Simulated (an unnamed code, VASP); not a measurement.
## Cross-check of CaF2 (Fluorite) between VASP and the unnamed code

Wanted: the spread between two codes on one cell, functional and k mesh. The cell is taken from a series of VASP runs on this material, whose earlier steps may have relaxed, scaled or displaced it; both programs get it as it stands.

Method: plane waves, with VASP 6.6.1 beside it; band structure at PBE with D3(BJ), single point at PBE with D3(BJ) and dielectric response at PBE with D3(BJ), in the unnamed code.

## 1. The structure

Symmetry: Fm-3m, No. 225, cubic system. Conventional cell: a = 5.474 Å, b = 5.474 Å, c = 5.474 Å, α = 90.00°, β = 90.00°, γ = 90.00°. Nearest to Ca lie 8 F at 2.37 Å. F has 4 Ca at 2.37 Å nearest. Farther neighbours and most contacts between anions are not listed.

## 2. VASP: band structure, PBE with D3(BJ)

The same path points are solved in both programs, so levels can be compared one by one.

Lines of VASP's logs that name or quote its potential files are left out.

File INCAR:

```
SYSTEM = CaF2
PREC = Accurate
ENCUT = 520
EDIFF = 1E-06
NELM = 100
ISMEAR = 0
SIGMA = 0.05
LREAL = .FALSE.
ALGO = Normal
GGA = PE
IVDW = 12
NBANDS = 25
LORBIT = 11
LWAVE = .FALSE.
LCHARG = .FALSE.
KPAR = 2
```

File POSCAR:

```
CaF2
1.0
    0.0000000000      2.7369642867      2.7369642867
    2.7369642867      0.0000000000      2.7369642867
    2.7369642867      2.7369642867      0.0000000000
Ca F
1 2
Direct
    0.0000000000      0.0000000000      0.0000000000
    0.2500000000      0.2500000000      0.2500000000
    0.7500000000      0.7500000000      0.7500000000
```

File KPOINTS:

```
Automatic mesh
0
Gamma
8 8 8
0 0 0
```

File KPOINTS_OPT:

```
Line mode
16
Line-mode
Reciprocal
  0.00000000   0.00000000   0.00000000 GAMMA
  0.50000000   0.00000000   0.50000000 X

  0.50000000   0.00000000   0.50000000 X
  0.50000000   0.25000000   0.75000000 W

  0.50000000   0.25000000   0.75000000 W
  0.37500000   0.37500000   0.75000000 K

  0.37500000   0.37500000   0.75000000 K
  0.00000000   0.00000000   0.00000000 GAMMA

  0.00000000   0.00000000   0.00000000 GAMMA
  0.50000000   0.50000000   0.50000000 L

  0.50000000   0.50000000   0.50000000 L
  0.62500000   0.25000000   0.62500000 U

  0.62500000   0.25000000   0.62500000 U
  0.50000000   0.25000000   0.75000000 W

  0.50000000   0.25000000   0.75000000 W
  0.50000000   0.50000000   0.50000000 L

  0.50000000   0.50000000   0.50000000 L
  0.37500000   0.37500000   0.75000000 K

  0.62500000   0.25000000   0.62500000 U
  0.50000000   0.00000000   0.50000000 X
```

The projector-augmented-wave data sets are Ca_sv and F (PBE family, release 64).

Started as:

```sh
mpirun -np 2 vasp_std
```

Numbers of over 12 decimals in the logs are rounded to 6 here.

What it wrote:

```text
[banner, memory and clock lines left out]
running    2 mpi-ranks, on    1 nodes
 distrk:  each k-point on    1 cores,    2 groups
 distr:  one band on    1 cores,    1 groups

 POSCAR found type information on POSCAR CaF
 POSCAR found :  2 types and       3 ions
 LDA part: xc-table for (Slater+PW92), standard interpolation
 POSCAR, INCAR and KPOINTS ok, starting setup
 FFT: planning ... GRIDC
 FFT: planning ... GRID_SOFT
 FFT: planning ... GRID
 WAVECAR not read
 entering main loop
       N       E                     dE             d eps       ncg     rms          rms(c)
DAV:   1     0.198229546536E+03    0.19823E+03   -0.12803E+04  1450   0.972E+02
DAV:   2    -0.931047472836E+01   -0.20754E+03   -0.19931E+03  1704   0.285E+02
DAV:   3    -0.184156222206E+02   -0.91051E+01   -0.90486E+01  1739   0.600E+01
DAV:   4    -0.186358612592E+02   -0.22024E+00   -0.22011E+00  1902   0.826E+00
DAV:   5    -0.186384479020E+02   -0.25866E-02   -0.25866E-02  1719   0.802E-01    0.801E+00
DAV:   6    -0.173112214859E+02    0.13272E+01   -0.36949E+00  1571   0.122E+01    0.296E+00
DAV:   7    -0.173108030520E+02    0.41843E-03   -0.10840E-01  1699   0.255E+00    0.174E+00
DAV:   8    -0.173307651450E+02   -0.19962E-01   -0.41730E-02  1701   0.172E+00    0.268E-01
DAV:   9    -0.173317607026E+02   -0.99556E-03   -0.36532E-03  1675   0.424E-01    0.109E-01
DAV:  10    -0.173331089924E+02   -0.13483E-02   -0.13421E-03  1540   0.225E-01    0.264E-02
DAV:  11    -0.173331130946E+02   -0.41022E-05   -0.85470E-05  1715   0.654E-02    0.111E-02
DAV:  12    -0.173331151475E+02   -0.20529E-05   -0.10139E-05  1686   0.280E-02    0.263E-03
DAV:  13    -0.173331151726E+02   -0.25129E-07   -0.15302E-06  1559   0.968E-03
   1 F= -.17799656E+02 E0= -.17799656E+02  d E =-.310976E-12
 Start KPOINTS_OPT (optional k-point list driver)
k-point batch [1-29\160]
       N       E                     dE             ncg
DAV:   1    -0.224427483103E+04   -0.21957E+05     1450
DAV:   2    -0.815360407345E+04   -0.59093E+04     1713
DAV:   3    -0.841024050600E+04   -0.25664E+03     1735
DAV:   4    -0.841565439352E+04   -0.54139E+01     1687
DAV:   5    -0.841573281734E+04   -0.78424E-01     1643
DAV:   6    -0.841573464207E+04   -0.18247E-02     1656
DAV:   7    -0.841573468596E+04   -0.43890E-04     1663
DAV:   8    -0.841573468694E+04   -0.98040E-06     1161
[...]
k-point batch [146-160\160]
       N       E                     dE             ncg
DAV:   1     0.113287833139E+05   -0.15059E+05      750
DAV:   2     0.830580657562E+04   -0.30230E+04      877
DAV:   3     0.817536893468E+04   -0.13044E+03      914
DAV:   4     0.817280194108E+04   -0.25670E+01      794
DAV:   5     0.817275499942E+04   -0.46942E-01      863
DAV:   6     0.817275384636E+04   -0.11531E-02      816
DAV:   7     0.817275381622E+04   -0.30137E-04      857
DAV:   8     0.817275381550E+04   -0.72650E-06      486
```

From OUTCAR (step 2):

```text
ion  position               nearest neighbor table
   1  0.000  0.000  0.000-   3 2.37   3 2.37   3 2.37   2 2.37   3 2.37   2 2.37   2 2.37   2 2.37

  LATTYP: Found a face centered cubic cell.
 ALAT       =     5.4739285734

 Subroutine GETGRP returns: Found 48 space group operations
 (whereof 48 operations were pure point group operations)

The static configuration has the point symmetry O_h .

 Found     29 irreducible k-points:

   k-points           NKPTS =     29   k-points in BZ     NKDIM =     29   number of bands    NBANDS=     25

   dimension x,y,z NGX =    30 NGY =   30 NGZ =   30
   dimension x,y,z NGXF=    60 NGYF=   60 NGZF=   60

   ENCUT  =  520.0 eV  38.22 Ry    6.18 a.u.   7.20  7.20  7.20*2*pi/ulx,y,z

   NELECT =      24.0000    total number of electrons

 k-points in reciprocal lattice and weights: Automatic mesh
   0.00000000  0.00000000  0.00000000       0.002
   0.12500000  0.00000000  0.00000000       0.016
   0.25000000  0.00000000  0.00000000       0.016
   0.37500000  0.00000000  0.00000000       0.016
   0.50000000  0.00000000  0.00000000       0.008
   0.12500000  0.12500000  0.00000000       0.012
   0.25000000  0.12500000  0.00000000       0.047
   0.37500000  0.12500000  0.00000000       0.047
   0.50000000  0.12500000  0.00000000       0.047
[...]
-0.37500000  0.50000000  0.12500000       0.023
  -0.25000000  0.50000000  0.25000000       0.012

 average (electrostatic) potential at core
       1 -45.8990       2 -76.8689       3 -76.8689

 E-fermi :  -0.7789

 k-point     1 :       0.0000    0.0000    0.0000
  band No.  band energies     occupation
    ...
      8      -3.0922      2.00000
      9      -3.0922      2.00000
     10      -1.2582      2.00000
     11      -1.2581      2.00000
     12      -1.2581      2.00000
     13       6.2363      0.00000
     14       8.1355      0.00000
     15       8.1355      0.00000
     16      10.1718      0.00000
     17      10.1718      0.00000
    ...

 k-point     2 :       0.1250    0.0000    0.0000
  band No.  band energies     occupation
    ...
      8      -3.0227      2.00000
      9      -2.9667      2.00000
     10      -1.4375      2.00000
     11      -1.3289      2.00000
     12      -1.3289      2.00000
     13       6.6346      0.00000
     14       8.1675      0.00000
     15       8.1675      0.00000
     16      10.0237      0.00000
     17      10.1325      0.00000
    ...

 k-point     3 :       0.2500    0.0000    0.0000
  band No.  band energies     occupation
    ...
      8      -2.8401      2.00000
      9      -2.6694      2.00000
     10      -1.8138      2.00000
     11      -1.5093      2.00000
     12      -1.5093      2.00000
     13       7.5387      0.00000
     14       8.2438      0.00000
     15       8.2438      0.00000
     16       9.7886      0.00000
     17      10.0380      0.00000
    ...

 Edisp (eV)   -0.46654

  Total       0.02750     0.02750     0.02750     0.00000    -0.00000     0.00000
  in kB       1.07455     1.07455     1.07455     0.00000    -0.00000     0.00000
  external pressure =        1.07 kB  Pullay stress =        0.00 kB

  energy-cutoff  :      520.00
  volume of cell :       41.01
      direct lattice vectors                 reciprocal lattice vectors
     0.000000000  2.736964287  2.736964287    -0.182684152  0.182684152  0.182684152
     2.736964287  0.000000000  2.736964287     0.182684152 -0.182684152  0.182684152
     2.736964287  2.736964287  0.000000000     0.182684152  0.182684152 -0.182684152

 POSITION                                       TOTAL-FORCE (eV/Angst)
 -----------------------------------------------------------------------------------
      0.00000      0.00000      0.00000        -0.000000     -0.000000     -0.000000
      1.36848      1.36848      1.36848        -0.000000      0.000000     -0.000000
      4.10545      4.10545      4.10545         0.000000     -0.000000      0.000000
 -----------------------------------------------------------------------------------
    total drift:                                0.000000     -0.000000      0.000000

  FREE ENERGIE OF THE ION-ELECTRON SYSTEM (eV)
  ---------------------------------------------------
  free  energy   TOTEN  =       -17.7996560870 eV

  energy  without entropy=      -17.7996560870  energy(sigma->0) =      -17.79965609

 total charge
# of ion       s       p       d       tot
------------------------------------------
    1        2.020   5.869   0.213   8.103
    2        1.733   4.389   0.000   6.123
    3        1.733   4.389   0.000   6.123
--------------------------------------------------
tot          5.487  14.648   0.213  20.348

[... 3 further parts left out ...]
```

The run ends at a pressure of 0.11 GPa.

## 3. The unnamed code: band structure, PBE with D3(BJ)

The unnamed code runs on its default PAW (the set named soft_2) files.

The same cell, functional, mesh and smearing now go to the unnamed code, which takes its cutoff from its data sets.

File input.yaml:

```yaml
crystal:
  lattice:
    - [0.0, 2.7369642867, 2.7369642867]
    - [2.7369642867, 0.0, 2.7369642867]
    - [2.7369642867, 2.7369642867, 0.0]
  atoms:
    - { symbol: Ca, position: [0.0, 0.0, 0.0] }
    - { symbol: F, position: [0.25, 0.25, 0.25] }
    - { symbol: F, position: [0.75, 0.75, 0.75] }
hamiltonian:
  xc: pbe
  pseudopotentials: { kind: paw }
  dispersion: d3bj
kpoints:
  mp_grid: { grid: [8, 8, 8] }
  band_path:
    path:
      - [0.0, 0.0, 0.0]
      - [0.16667, 0.0, 0.16667]
      - [0.33333, 0.0, 0.33333]
      - [0.5, 0.0, 0.5]
      - [0.5, 0.08333, 0.58333]
      - [0.5, 0.18333, 0.68333]
      - [0.5, 0.25, 0.75]
      - [0.45, 0.3, 0.75]
      - [0.40833, 0.34167, 0.75]
      - [0.35, 0.35, 0.7]
      - [0.225, 0.225, 0.45]
      - [0.075, 0.075, 0.15]
      - [0.03333, 0.03333, 0.03333]
      - [0.23333, 0.23333, 0.23333]
      - [0.4, 0.4, 0.4]
      - [0.51667, 0.46667, 0.51667]
      - [0.55833, 0.38333, 0.55833]
      - [0.60833, 0.28333, 0.60833]
      - [0.60833, 0.25, 0.64167]
      - [0.55833, 0.25, 0.69167]
      - [0.51667, 0.25, 0.73333]
      - [0.5, 0.3, 0.7]
      - [0.5, 0.38333, 0.61667]
      - [0.5, 0.48333, 0.51667]
      - [0.475, 0.475, 0.55]
      - [0.425, 0.425, 0.65]
      - [0.38333, 0.38333, 0.73333]
      - [0.59167, 0.18333, 0.59167]
      - [0.55, 0.1, 0.55]
      - [0.5, 0.0, 0.5]
    npoints: 1
scf:
  occupations: { method: gaussian, width: 0.05 }
  n_extra_bands: 7
output:
  forces: true
  stress: true
  eigenvalues: true
```

Started as:

```sh
dft run input.yaml --threads 2 --pin off --max-ram 4608MiB --backend cpu --events-out ev --progress --plain --runs-dir out
```

What it wrote:

```text
scf.n_extra_bands = 7 over 12 filled bands (N_el = 24.0): the run solves 19 bands
Engine: dft, x86_64-unknown-linux-gnu
Pseudopotentials: kind: paw
Pseudopotential: Ca, paw, valence charge 10, recommended cutoff 420 eV (normal), Ca.paw
Pseudopotential: F, paw, valence charge 7, recommended cutoff 420 eV (normal), F.paw
Functional definition: PBE
  parameter kappa = 0.804
  parameter beta = 0.066725
  exchange = pbe_x(kappa = kappa, mu = beta*pi^2/3)
  correlation = pbe_c(beta = beta)
Crystal: 3 atoms, lattice volume = 41.005 Å³
Basis set: ecut = 420 eV, 821 PW (Γ), exchange–correlation on 54×54×54 points (8 copies of the dense FFT grid, shifted against one another)
Bands: 19, of which v1, the nominal top of the filled ones, is band 12 counted from 1 (11 counted from 0)
Symmetry: 48 space group operations
Space group: Fm-3m (ITA 225), of the structure as read, at distance tolerance 3.4e-5 Å
k-points: 29 of 512
Non-local potential: Ca, projectors of the file, l = 0: 3, l = 1: 2, l = 2: 2
Non-local potential: F, projectors of the file, l = 0: 2, l = 1: 2, l = 2: 1
PAW form: soft (Blöchl's): semilocal exchange-correlation on the pseudo side does not see the compensation charge
PAW one-centre angular grid: Ca, 110 points (default); XC on 64 Gauss nodes
PAW one-centre angular grid: F, 110 points (default); XC on 64 Gauss nodes
Initial density: superposition of atomic densities (neutral atoms: chi_scale 0, normalization atom), corrected by the library's trained network
Initial wavefunctions: pseudopotential atomic-orbital guess
Functional: x = pbe(κ = 0.804, μ = 0.219515), c = pbe(β = 0.066725)
SCF iter   1: F=—  HF=-3440.273175 eV  |F-HF|=—  |Δ(HF+E_count)|=         —  Δρ=1.20e-3  dr2=4.47e-4  ethr=1.77e-3  ⟨swp⟩=8.0  Hψ=3523  notcnv=0  defer=1
preconditioner: auto → none  [insulator: Δε(μ)=7.266 eV  Ē_g=19.710 eV  σ=0.050 eV  W_gap=1.00  n_scr=14 (ndim 8)  ℏωp=27.2 eV  f_vac=0.121  D(μ)=0.00/eV (n_scr^D=0)  ε∞_Penn≈2.9]
SCF iter   2: F=—  HF=-3440.273689 eV  |F-HF|=—  |Δ(HF+E_count)|=   5.13e-4  Δρ=1.75e-3  dr2=9.18e-4  ethr=1.86e-6  ⟨swp⟩=2.1  Hψ=1117  notcnv=0  defer=1
SCF iter   3: F=—  HF=-3440.273482 eV  |F-HF|=—  |Δ(HF+E_count)|=   2.07e-4  Δρ=6.12e-4  dr2=1.32e-4  ethr=1.86e-6  ⟨swp⟩=2.0  Hψ=689  notcnv=0  defer=1
SCF iter   4: F=—  HF=-3440.273493 eV  |F-HF|=—  |Δ(HF+E_count)|=   1.14e-5  Δρ=2.07e-4  dr2=1.57e-5  ethr=5.49e-7  ⟨swp⟩=2.3  Hψ=698  notcnv=0  defer=1
SCF iter   5: F=—  HF=-3440.273213 eV  |F-HF|=—  |Δ(HF+E_count)|=   2.81e-4  Δρ=2.55e-5  dr2=3.04e-7  ethr=6.55e-8  ⟨swp⟩=2.0  Hψ=776  notcnv=0  defer=1
SCF iter   6: F=—  HF=-3440.273213 eV  |F-HF|=—  |Δ(HF+E_count)|=   3.57e-8  Δρ=2.47e-5  dr2=2.38e-7  ethr=4.17e-10  ⟨swp⟩=7.2  Hψ=2346  notcnv=0
SCF iter   7: F=-3440.273213 eV  HF=-3440.273213 eV  |F-HF|=3.26e-8  |Δ(HF+E_count)|=   6.38e-8  Δρ=9.59e-6  dr2=3.55e-8  ethr=4.17e-10  ⟨swp⟩=2.2  Hψ=1721  notcnv=0
SCF 1 converged in 7 iterations: F = -3440.273213 eV  dr2 = 3.55e-8
  greatest PAW one-centre occupation: 0.995 electrons in one spin orbital (limit 2), on the Ca atom at site 0 (counted from 0), in its partial waves of l = 0
NSCF: frozen V_eff on 30 k-points
SCF converged after 7 iterations
Free energy (F): -3440.273213 eV
Harris-Foulkes:  -3440.273213 eV  (|F-HF|=3.26e-8)
Internal energy: -3440.273213 eV  (E = F + TS)
E sigma→0 (E₀):  -3440.273213 eV
Fermi energy:    6.894759 eV
--- Per-component energies (eV) ---
  E_band       = -188.077003
  E_kinetic    = 693.784005
  E_local      = -1794.017444  (includes V_loc(G=0)·N_el)
  E_nonlocal   = 210.102427
  E_hartree    = 638.710937
  E_xc         = -299.000992
  E_vxc        = -378.544563  (∫ρ·V_xc dr)
  E_paw        = -1259.558636  (= ΣΔE_a)
  E_vpaw       = -196.832013  (= ΣTr[D̂ρ^β])
  E_aug_tail   = 0.004098  (compensation charges beyond the density's cutoff)
  E_ewald      = -1629.830942
  E_disp       = -0.466665  (pairwise vdW)
  E_smearing   = -0.000000  (= −TS)
  E_closure    = -0.000000  (closes the sum)
  Σ components = -3440.273213   (vs F -3440.273213, Δ=0.00e0)
--- Forces (eV/Å), atoms counted from 1 ---
  atom   1  Ca    -0.00000000    -0.00000000    -0.00000000
  atom   2  F      0.00000000    -0.00000000     0.00000000
  atom   3  F     -0.00000000     0.00000000    -0.00000000
  max |Σ_I F_I| component: 5.78e-18 eV/Å
--- Stress (GPa, compression-positive) ---
       -0.200140      -0.000000       0.000000
        0.000000      -0.200140       0.000000
       -0.000000       0.000000      -0.200140
  P = ⅓ Tr σ = -0.2001 GPa (-2.001 kbar)
--- Band table (eV; the first three rows and the last of 29) ---
  k-point 0: bands = [... 8 lower, 1.1804, 3.0104, 3.0104, 3.0104, 10.5253, 12.4085, 12.4085, 14.4367, ... 3 higher]
  k-point 1: bands = [... 8 lower, 1.3056, 2.8310, 2.9389, 2.9389, 10.9231, 12.4403, 12.4403, 14.2897, ... 3 higher]
  k-point 2: bands = [... 8 lower, 1.6008, 2.4564, 2.7587, 2.7587, 11.8247, 12.5161, 12.5161, 14.0562, ... 3 higher]
  k-point 28: bands = [... 8 lower, 2.2307, 2.2307, 2.9896, 3.1746, 11.6914, 12.9787, 13.1588, 13.1588, ... 3 higher]
```

It took 0.96 s on 2 threads of Intel Xeon Platinum 8488C (Sapphire Rapids), shared host; peak memory 0.32 GiB; 1.5 s of CPU time.

## 4. Comparison

Known differences besides the potentials themselves: the cutoff is 420 eV in the unnamed code and 520 eV in VASP; VASP leaves aspherical gradient terms in its spheres out (LASPH is not set), the unnamed code keeps them. Total energies have different zeros and are not compared.

Both answers:

```csv
quantity,unnamed code,VASP,difference
pressure (GPa),-0.20,0.11,-0.31
pressure without the unnamed code's Pulay correction (GPa),-0.77,0.11,-0.88
gap over the path points (eV),7.261,7.239,+0.022
```

Levels at points of the path, from each program's valence-band top (eV; 4 filled, then empty):

| k (reciprocal lattice) | unnamed code | VASP |
| --- | --- | --- |
| 0.000 0.000 0.000 | -2.08 -0.25 -0.25 -0.25 7.26 9.14 9.14 | -2.09 -0.26 -0.26 -0.26 7.24 9.14 9.14 |
| 0.167 0.000 0.167 | -1.62 -0.97 -0.24 -0.24 8.15 9.08 9.35 | -1.63 -0.98 -0.24 -0.24 8.13 9.07 9.34 |
| 0.333 0.000 0.333 | -1.78 -0.59 -0.29 -0.29 8.40 9.79 10.00 | -1.79 -0.60 -0.29 -0.29 8.39 9.79 10.00 |
| 0.500 0.000 0.500 | -1.64 -0.36 -0.36 0.00 8.11 9.48 10.05 | -1.64 -0.36 -0.36 0.00 8.10 9.48 10.04 |
| 0.500 0.083 0.583 | -1.56 -0.45 -0.34 -0.02 8.18 9.53 9.98 | -1.56 -0.46 -0.34 -0.02 8.16 9.52 9.97 |
| 0.500 0.183 0.683 | -1.29 -0.77 -0.29 -0.07 8.36 9.70 9.78 | -1.29 -0.77 -0.30 -0.07 8.35 9.69 9.78 |
| 0.500 0.250 0.750 | -1.03 -1.03 -0.27 -0.09 8.43 9.71 9.89 | -1.03 -1.03 -0.28 -0.09 8.42 9.71 9.89 |
| 0.450 0.300 0.750 | -1.24 -0.84 -0.31 -0.10 8.40 9.73 9.76 | -1.24 -0.84 -0.31 -0.10 8.40 9.73 9.75 |
| 0.408 0.342 0.750 | -1.41 -0.69 -0.39 -0.10 8.37 9.69 9.77 | -1.41 -0.70 -0.39 -0.10 8.36 9.68 9.76 |
| 0.350 0.350 0.700 | -1.43 -0.74 -0.49 -0.13 8.44 9.69 9.75 | -1.43 -0.75 -0.49 -0.13 8.43 9.69 9.74 |

Among the levels compared at these points, filled levels agree within 6 meV and empty ones within 23 meV. The unnamed code's pressure holds a Pulay correction of 0.57 GPa; VASP's holds none.

## 5. What the set-up changes

Further runs change the set-up of one program: the unnamed code's method, potentials or start, or VASP's data sets, cutoff or form of LDA. The table gives the unnamed code less VASP for each quantity, since a change that brings one quantity closer may part another.

| run | pressure (GPa) | gap over the path points (eV) |
| --- | --- | --- |
| as above | -0.31 | 0.022 |
| unnamed code's all-electron LAPW method | -0.34 | 0.015 |

The further unnamed-code run took 5.2 s on 2 threads of Intel Xeon Platinum 8488C (Sapphire Rapids), shared host.

## 6. VASP: single point, PBE with D3(BJ)

With cell and atoms fixed, the geometry can't cause a difference; cores, projectors, grids and the points listed under the comparison can.

Edit INCAR of step 2 so:

```diff
@@ -5,3 +5,3 @@
 NELM = 100
-ISMEAR = 0
+ISMEAR = -5
 SIGMA = 0.05
@@ -16 +16,2 @@
 KPAR = 2
+NEDOS = 2001
```

POSCAR is that of step 2.

File KPOINTS:

```
Automatic mesh
0
Gamma
12 12 12
0 0 0
```

Started as:

```sh
mpirun -np 2 vasp_std
```

What it wrote:

```text
[... set-up lines as in an earlier step ...]
 entering main loop
       N       E                     dE             d eps       ncg     rms          rms(c)
DAV:   1     0.199207071195E+03    0.19921E+03   -0.12787E+04  3600   0.974E+02
DAV:   2    -0.905992352597E+01   -0.20827E+03   -0.19964E+03  4084   0.288E+02
DAV:   3    -0.184153741438E+02   -0.93555E+01   -0.92959E+01  4373   0.619E+01
DAV:   4    -0.186360938257E+02   -0.22072E+00   -0.22056E+00  4531   0.820E+00
[...]
DAV:  11    -0.173331496081E+02   -0.30863E-05   -0.87229E-05  4299   0.666E-02    0.110E-02
DAV:  12    -0.173331520988E+02   -0.24908E-05   -0.10343E-05  4149   0.285E-02    0.271E-03
DAV:  13    -0.173331520918E+02    0.70299E-08   -0.15184E-06  3890   0.979E-03
   1 F= -.17799693E+02 E0= -.17799693E+02  d E =0.000000E+00
```

OUTCAR, selected parts (step 6):

```text
 Edisp (eV)   -0.46654

  Total       0.02784     0.02784     0.02784    -0.00000     0.00000     0.00000
  in kB       1.08760     1.08760     1.08760    -0.00000     0.00000     0.00000
  external pressure =        1.09 kB  Pullay stress =        0.00 kB

 POSITION                                       TOTAL-FORCE (eV/Angst)
 -----------------------------------------------------------------------------------
      0.00000      0.00000      0.00000        -0.000000      0.000000      0.000000
      1.36848      1.36848      1.36848        -0.000000     -0.000000     -0.000000
      4.10545      4.10545      4.10545         0.000000      0.000000     -0.000000
 -----------------------------------------------------------------------------------
    total drift:                                0.000000     -0.000000      0.000000

  FREE ENERGIE OF THE ION-ELECTRON SYSTEM (eV)
  ---------------------------------------------------
  free  energy   TOTEN  =       -17.7996930062 eV

  energy  without entropy=      -17.7996930062  energy(sigma->0) =      -17.79969301

[... 1 part as in an earlier step ...]

[... 2 further parts left out ...]
[key lines of the parts left out:]
E-fermi :  -0.9861
```

The run ends at a pressure of 0.11 GPa.

[end of part 1 of 2]

[Lines on the potential files, build, host, timing and source positions are cut from VASP's logs without a mark.]

[Logs are printed without paths, hosts, clocks, repeated set-up lines and the standing remarks that a program may print on its own settings, such as how far it seeks lower states.]

[Hosts, paths, dates, database ids (printed as entryN), source tags and the programs' standing remarks are cut or masked in the printed files.]
